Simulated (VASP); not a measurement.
# A point defect in a supercell of HBr, part 6 of 8

How easily does a point defect form in HBr? The host is relaxed first, then a supercell is run with and without the defect. The start is a cell from a database of measured crystal structures.

VASP 6.6.1, plane waves and PAW; the level of theory is named at each step.

So far. Step 8 (Relaxing the atoms): The run ended after 3 ionic steps, 0.006 eV below its first step, once the forces on the free atoms met EDIFFG = -0.03. Step 8 (Relaxing the atoms): Energy at zero smearing: -6.47561 eV.

The database entry behind the starting cell is an old determination (1933), so it need not match the best structure at ambient conditions.

## 9. The defect cell, spin collinear, charge 0

This step: PBEsol, spin-polarised, with small moments to start from; plane waves and PAW (Br, H) (VASP 6.6.1).

System of this step: H18Br17. The cell holds 35 atoms: 17 Br and 18 H. Cell: a = 10.262 Å, b = 11.989 Å, c = 11.980 Å, α = 79.9°, β = 50.1°, γ = 50.0°. It derives from HBr. Nearest the centre at fractional (0.250, 0.167, 0.167): H22 at 1.66 Å, H27 at 1.67 Å, Br13 at 3.34 Å, Br17 at 3.34 Å, H28 at 3.63 Å, H21 at 3.63 Å, H30 at 3.63 Å, H19 at 3.63 Å.

Atoms within 3.3 Å of the defect's centre start slightly displaced, with symmetry off, so that a distortion can develop. The atoms relax at the host's fixed cell.

The input, INCAR:

```
SYSTEM = H18Br17
PREC = Normal
ENCUT = 300
EDIFF = 1E-05
NELM = 120
ISMEAR = 0
SIGMA = 0.05
LREAL = Auto
ALGO = Fast
GGA = PS
ISPIN = 2
MAGMOM = 0 0 0 0 0 0 0 0 0 0 0 0 0 0 0 0 0.6 0 0 0 0 0.6 0 0 0 0 0.6 0.6 0 0 0 0 0 0 0
LORBIT = 11
LWAVE = True
LCHARG = .TRUE.
KPAR = 4
IBRION = 2
NSW = 50
ISIF = 2
EDIFFG = -0.03
POTIM = 0.4
MAXMIX = 40
ISYM = 0
```

The input, POSCAR:

```
H18Br17
1.0
    0.0000000000      7.2525682656      7.2595421616
    5.0160229131      0.0000000000     10.8893132424
    5.0160229131     10.8788523984      0.0000000000
Br H
17 18
Direct
    0.2500000000      0.1666666700      0.5000000000
    0.2500000000      0.1666666700      0.8333333300
    0.2500000000      0.5000000000      0.1666666700
    0.2500000000      0.5000000000      0.5000000000
    0.2500000000      0.5000000000      0.8333333300
    0.2500000000      0.8333333300      0.1666666700
    0.2500000000      0.8333333300      0.5000000000
    0.2500000000      0.8333333300      0.8333333300
    0.7500000000      0.1666666700      0.1666666700
    0.7500000000      0.1666666700      0.5000000000
    0.7500000000      0.1666666700      0.8333333300
    0.7500000000      0.5000000000      0.1666666700
    0.7500000000      0.5000000000      0.5000000000
    0.7500000000      0.5000000000      0.8333333300
    0.7500000000      0.8333333300      0.1666666700
    0.7500000000      0.8333333300      0.5000000000
    0.7500000000      0.8333333300      0.8333333300
    0.0000000000      0.0000000000      0.0000000000
    0.0000000000      0.0000000000      0.3333333300
    0.0000000000      0.0000000000      0.6666666700
    0.0000000000      0.3333333300      0.0000000000
    0.0023705800      0.3310405800      0.3326601300
    0.0000000000      0.3333333300      0.6666666700
    0.0000000000      0.6666666700      0.0000000000
    0.0000000000      0.6666666700      0.3333333300
    0.0000000000      0.6666666700      0.6666666700
    0.5043109000      0.9976454400      0.0026479500
    0.5000000000      0.0000000000      0.3333333300
    0.5000000000      0.0000000000      0.6666666700
    0.5000000000      0.3333333300      0.0000000000
    0.5000000000      0.3333333300      0.3333333300
    0.5000000000      0.3333333300      0.6666666700
    0.5000000000      0.6666666700      0.0000000000
    0.5000000000      0.6666666700      0.3333333300
    0.5000000000      0.6666666700      0.6666666700
```

The input, KPOINTS:

```
Automatic mesh
0
Gamma
2 2 2
0 0 0
```

PAW data sets: Br and H (PBE family, release 64).

The run is started by

```
$ mpirun -np 4 vasp_std
```

What it wrote:

```text
[banner, memory and clock lines left out]
running    4 mpi-ranks, on    1 nodes
[...]
[... a notice as in an earlier step ...]

 LDA part: xc-table for (Slater+PW92), standard interpolation
 POSCAR, INCAR and KPOINTS ok, starting setup
[...]
entering main loop
       N       E                     dE             d eps       ncg     rms          rms(c)
DAV:   1     0.758139484782E+03    0.75814E+03   -0.40065E+04  2784   0.828E+02
DAV:   2    -0.611712554926E+01   -0.76426E+03   -0.74913E+03  3679   0.199E+02
DAV:   3    -0.859987529250E+02   -0.79882E+02   -0.79344E+02  3208   0.731E+01
DAV:   4    -0.873397967832E+02   -0.13410E+01   -0.13376E+01  3320   0.110E+01
[...]
RMM:  15    -0.870712684344E+02   -0.53138E-04   -0.62586E-05  2287   0.185E-02    0.143E-02
RMM:  16    -0.870712816385E+02   -0.13204E-04   -0.18773E-05  1778   0.929E-03    0.671E-03
RMM:  17    -0.870712866908E+02   -0.50523E-05   -0.72578E-06  1640   0.596E-03
   1 F= -.87071287E+02 E0= -.87069424E+02  d E =-.870713E+02  mag=     0.9431
[... from here on, the cycles between the ionic steps are left out ...]
   2 F= -.87801860E+02 E0= -.87797405E+02  d E =-.730573E+00  mag=     0.7937
   3 F= -.87963801E+02 E0= -.87958631E+02  d E =-.892515E+00  mag=     0.7699
   5 F= -.88095848E+02 E0= -.88090336E+02  d E =-.128028E+00  mag=     0.7807
   7 F= -.88124985E+02 E0= -.88119683E+02  d E =-.290965E-01  mag=     0.7801
   9 F= -.88149944E+02 E0= -.88144621E+02  d E =-.243842E-01  mag=     0.7779
  11 F= -.88182964E+02 E0= -.88177542E+02  d E =-.212487E-01  mag=     0.7770
  13 F= -.88209921E+02 E0= -.88204448E+02  d E =-.106780E-01  mag=     0.7832
  15 F= -.88277503E+02 E0= -.88272276E+02  d E =-.782600E-01  mag=     0.8001
  17 F= -.88296630E+02 E0= -.88291613E+02  d E =-.973867E-01  mag=     0.8112
  19 F= -.88336287E+02 E0= -.88331429E+02  d E =-.396578E-01  mag=     0.8194
  21 F= -.88509231E+02 E0= -.88505353E+02  d E =-.212601E+00  mag=     0.8619
  23 F= -.88766674E+02 E0= -.88765143E+02  d E =-.119183E+00  mag=     0.9574
  25 F= -.89098922E+02 E0= -.89098861E+02  d E =-.135102E+00  mag=     0.9990
  27 F= -.89364003E+02 E0= -.89363992E+02  d E =-.400182E+00  mag=     0.9998
  29 F= -.89774908E+02 E0= -.89774908E+02  d E =-.410905E+00  mag=     1.0000
  31 F= -.90302310E+02 E0= -.90302310E+02  d E =-.938307E+00  mag=     1.0000
  33 F= -.90743441E+02 E0= -.90743441E+02  d E =-.237224E+00  mag=     1.0000
[...]
hard stop encountered!  aborting job ...
[...]
|     The electronic self-consistency was not achieved in the given           |
[...]
soft stop encountered!  aborting job ...
  34 F= -.91048696E+02 E0= -.91048696E+02  d E =-.564817E-12  mag=     0.9966
 writing wavefunctions
 deleting file STOPCAR
```

Run time: 50 min. Hardware: 4 MPI ranks of AMD EPYC 7R43, shared host; peak memory 3 GiB.

Relaxation path (22 of 33):

```
step  energy less that of the first step (eV)  largest force (eV/Å)
   1                                   0.0000                2.4967
   3                                  -0.8925                1.2001
   4                                  -0.8965                1.0039
   6                                  -1.0246                0.7043
   7                                  -1.0537                0.6163
   9                                  -1.0787                0.5299
  10                                  -1.0904                0.3130
  12                                  -1.1280                0.7953
  13                                  -1.1386                0.6892
  15                                  -1.2062                0.8347
  16                                  -1.2207                1.6405
  18                                  -1.2352                1.3351
  19                                  -1.2650                1.3271
  21                                  -1.4379                1.3880
  22                                  -1.5762                1.8519
  24                                  -1.8925                1.4034
  25                                  -2.0276                1.0730
  27                                  -2.2927                2.2484
  28                                  -2.3976                2.1680
  30                                  -3.2114                2.0186
  31                                  -3.2310                5.5851
  33                                  -3.6722                2.8202
```

The atoms that moved most (Å):

```
atom      dx      dy      dz  length
Br17   1.032  -0.232  -0.029   1.058
Br13  -0.983  -0.037   0.037   0.984
 H27   0.651   0.283   0.030   0.710
 H22  -0.707   0.020  -0.037   0.708
 H21   0.138  -0.467  -0.053   0.490
 H19   0.122  -0.051  -0.433   0.453
 H30   0.072   0.041   0.435   0.443
 H28   0.104   0.405   0.040   0.420
```

Final coordinates:

```
Br H
1.0
     0.00000    7.25257    7.25954
     5.01602    0.00000   10.88931
     5.01602   10.87885    0.00000
Br H
17 18
Direct
  0.25872 0.15907 0.46901
  0.25973 0.16319 0.83697
  0.25559 0.47271 0.16104
  0.19189 0.53589 0.51628
  0.26391 0.49223 0.82011
  0.27594 0.84106 0.15304
  0.26349 0.82297 0.49173
  0.28331 0.81651 0.80683
  0.74361 0.17016 0.16795
  0.79927 0.16074 0.46787
  0.73158 0.15112 0.84644
  0.79665 0.47001 0.16128
  0.89693 0.40546 0.39866
  0.76641 0.49190 0.82022
  0.73258 0.84451 0.14739
  0.76243 0.82368 0.49298
  0.57772 0.94550 0.92690
  0.96742 0.02014 0.02520
  0.94840 0.99466 0.36309
  0.97898 0.02771 0.68426
  0.94353 0.36615 0.99468
  0.10694 0.25796 0.26478
  0.01831 0.32303 0.67044
  0.97396 0.68721 0.03011
  0.02116 0.66844 0.32203
  0.05799 0.63150 0.66161
  0.42857 0.05091 0.07915
  0.51512 0.99363 0.36049
  0.45301 0.02825 0.68108
  0.52199 0.35864 0.98909
  0.53166 0.31401 0.32489
  0.49229 0.32331 0.66941
  0.44957 0.68474 0.03085
  0.49150 0.66851 0.32389
  0.49655 0.66317 0.67555
```

The stop cut the electronic loop of the last step short, so that step is set aside; the step before it may be unsound too where the loop had begun to diverge.

The run met its time limit with a largest force of 2.82 eV/Å at its last finished step, so it is continued.

## 10. Going on with the relaxation, spin collinear, charge 0

The relaxation goes on from where it stopped.

Changes to INCAR since step 9:

```diff
@@ -20,3 +20,3 @@
 EDIFFG = -0.03
-POTIM = 0.4
+POTIM = 0.25
 MAXMIX = 40
```

The input, POSCAR:

```
H18Br17
1.0
    0.0000000000      7.2525682656      7.2595421616
    5.0160229131      0.0000000000     10.8893132424
    5.0160229131     10.8788523984      0.0000000000
Br H
17 18
Direct
    0.2587187088      0.1590729331      0.4690093299
    0.2597318808      0.1631921503      0.8369705979
    0.2555883607      0.4727105390      0.1610367800
    0.1918929414      0.5358852126      0.5162788250
    0.2639118488      0.4922318518      0.8201132523
    0.2759420833      0.8410584885      0.1530353014
    0.2634905400      0.8229673201      0.4917323223
    0.2833115004      0.8165056024      0.8068291361
    0.7436070801      0.1701591008      0.1679528307
    0.7992664717      0.1607448572      0.4678722340
    0.7315754368      0.1511213280      0.8464422323
    0.7966524622      0.4700094457      0.1612832227
    0.8969289996      0.4054577229      0.3986629587
    0.7664094141      0.4919004774      0.8202207307
    0.7325758647      0.8445140102      0.1473926687
    0.7624340280      0.8236777463      0.4929794026
    0.5777176260      0.9454974576      0.9269043143
    0.9674194644      0.0201448576      0.0251994908
    0.9483964218      0.9946594833      0.3630901566
    0.9789800822      0.0277097048      0.6842584835
    0.9435312469      0.3661548126      0.9946760136
    0.1069398641      0.2579576528      0.2647797763
    0.0183057267      0.3230336327      0.6704357044
    0.9739620674      0.6872049759      0.0301094332
    0.0211548270      0.6684438821      0.3220262916
    0.0579851244      0.6315007371      0.6616109639
    0.4285717044      0.0509109429      0.0791520632
    0.5151157956      0.9936308758      0.3604944050
    0.4530104909      0.0282475444      0.6810834874
    0.5219940286      0.3586391326      0.9890935502
    0.5316622527      0.3140105767      0.3248873322
    0.4922871586      0.3233097394      0.6694070343
    0.4495668014      0.6847448040      0.0308492570
    0.4914964485      0.6685082391      0.3238883546
    0.4965467274      0.6631681822      0.6755501428
```

KPOINTS is that of step 9.

The run is started by

```
$ mpirun -np 4 vasp_std
```

What it wrote:

```text
[... set-up lines as in an earlier step ...]
 entering main loop
       N       E                     dE             d eps       ncg     rms          rms(c)
DAV:   1     0.755557047936E+03    0.75556E+03   -0.40192E+04  2784   0.829E+02
DAV:   2    -0.945288527881E+01   -0.76501E+03   -0.74828E+03  3635   0.198E+02
DAV:   3    -0.896458480640E+02   -0.80193E+02   -0.79713E+02  3232   0.734E+01
DAV:   4    -0.910098759818E+02   -0.13640E+01   -0.13582E+01  3352   0.109E+01
[...]
RMM:  14    -0.907434166255E+02   -0.89192E-04   -0.23078E-04  2717   0.343E-02    0.193E-02
RMM:  15    -0.907434305333E+02   -0.13908E-04   -0.66999E-05  2341   0.170E-02    0.124E-02
RMM:  16    -0.907434377915E+02   -0.72582E-05   -0.18401E-05  1755   0.964E-03
   1 F= -.90743438E+02 E0= -.90743438E+02  d E =-.907434E+02  mag=     1.0000
[... from here on, the cycles between the ionic steps are left out ...]
   2 F= -.91414958E+02 E0= -.91414958E+02  d E =-.671520E+00  mag=     1.0000
   3 F= -.91539776E+02 E0= -.91539776E+02  d E =-.796338E+00  mag=     1.0000
   5 F= -.91831322E+02 E0= -.91831322E+02  d E =-.291546E+00  mag=     1.0000
   7 F= -.92012720E+02 E0= -.92012720E+02  d E =-.181399E+00  mag=     1.0000
   9 F= -.92219815E+02 E0= -.92219815E+02  d E =-.207095E+00  mag=     1.0000
  11 F= -.92474349E+02 E0= -.92474349E+02  d E =-.254534E+00  mag=     1.0000
  13 F= -.92651869E+02 E0= -.92651869E+02  d E =-.897818E-01  mag=     1.0000
  15 F= -.92836676E+02 E0= -.92836676E+02  d E =-.274589E+00  mag=     1.0000
  17 F= -.92927829E+02 E0= -.92927829E+02  d E =-.374559E-01  mag=     1.0000
  19 F= -.92987135E+02 E0= -.92987135E+02  d E =-.381936E-01  mag=     1.0000
  21 F= -.93145606E+02 E0= -.93145606E+02  d E =-.196665E+00  mag=     1.0000
  23 F= -.93244845E+02 E0= -.93244845E+02  d E =-.992390E-01  mag=     1.0000
  25 F= -.93277552E+02 E0= -.93277552E+02  d E =-.131946E+00  mag=     1.0000
  27 F= -.93383874E+02 E0= -.93383874E+02  d E =-.106322E+00  mag=     1.0000
  29 F= -.93409018E+02 E0= -.93409018E+02  d E =-.131466E+00  mag=     1.0000
  31 F= -.93443337E+02 E0= -.93443337E+02  d E =-.343188E-01  mag=     1.0000
  33 F= -.93516546E+02 E0= -.93516546E+02  d E =-.732092E-01  mag=     1.0000
[...]
soft stop encountered!  aborting job ...
  34 F= -.93519733E+02 E0= -.93519733E+02  d E =-.763959E-01  mag=     1.0000
[...]
writing wavefunctions
 deleting file STOPCAR
```

It took 50 min on 4 MPI ranks; peak memory 3 GiB.

The run was stopped at its time limit, so it gives no result of its own.

(Continued in part 7 of 8.)

[Lines on the potential files, build, host, timing and source positions are cut from VASP's logs without a mark.]

[Logs are printed without paths, hosts, clocks, repeated set-up lines and the standing remarks that a program may print on its own settings, such as how far it seeks lower states.]

[Hosts, paths, dates, database ids (printed as entryN), source tags and the programs' standing remarks are cut or masked in the printed files.]

[In band tables of VASP the shares of atoms and orbitals are scaled to a sum of 1 inside the atoms' spheres.]

[Runs that stopped without an error message from VASP are left out.]
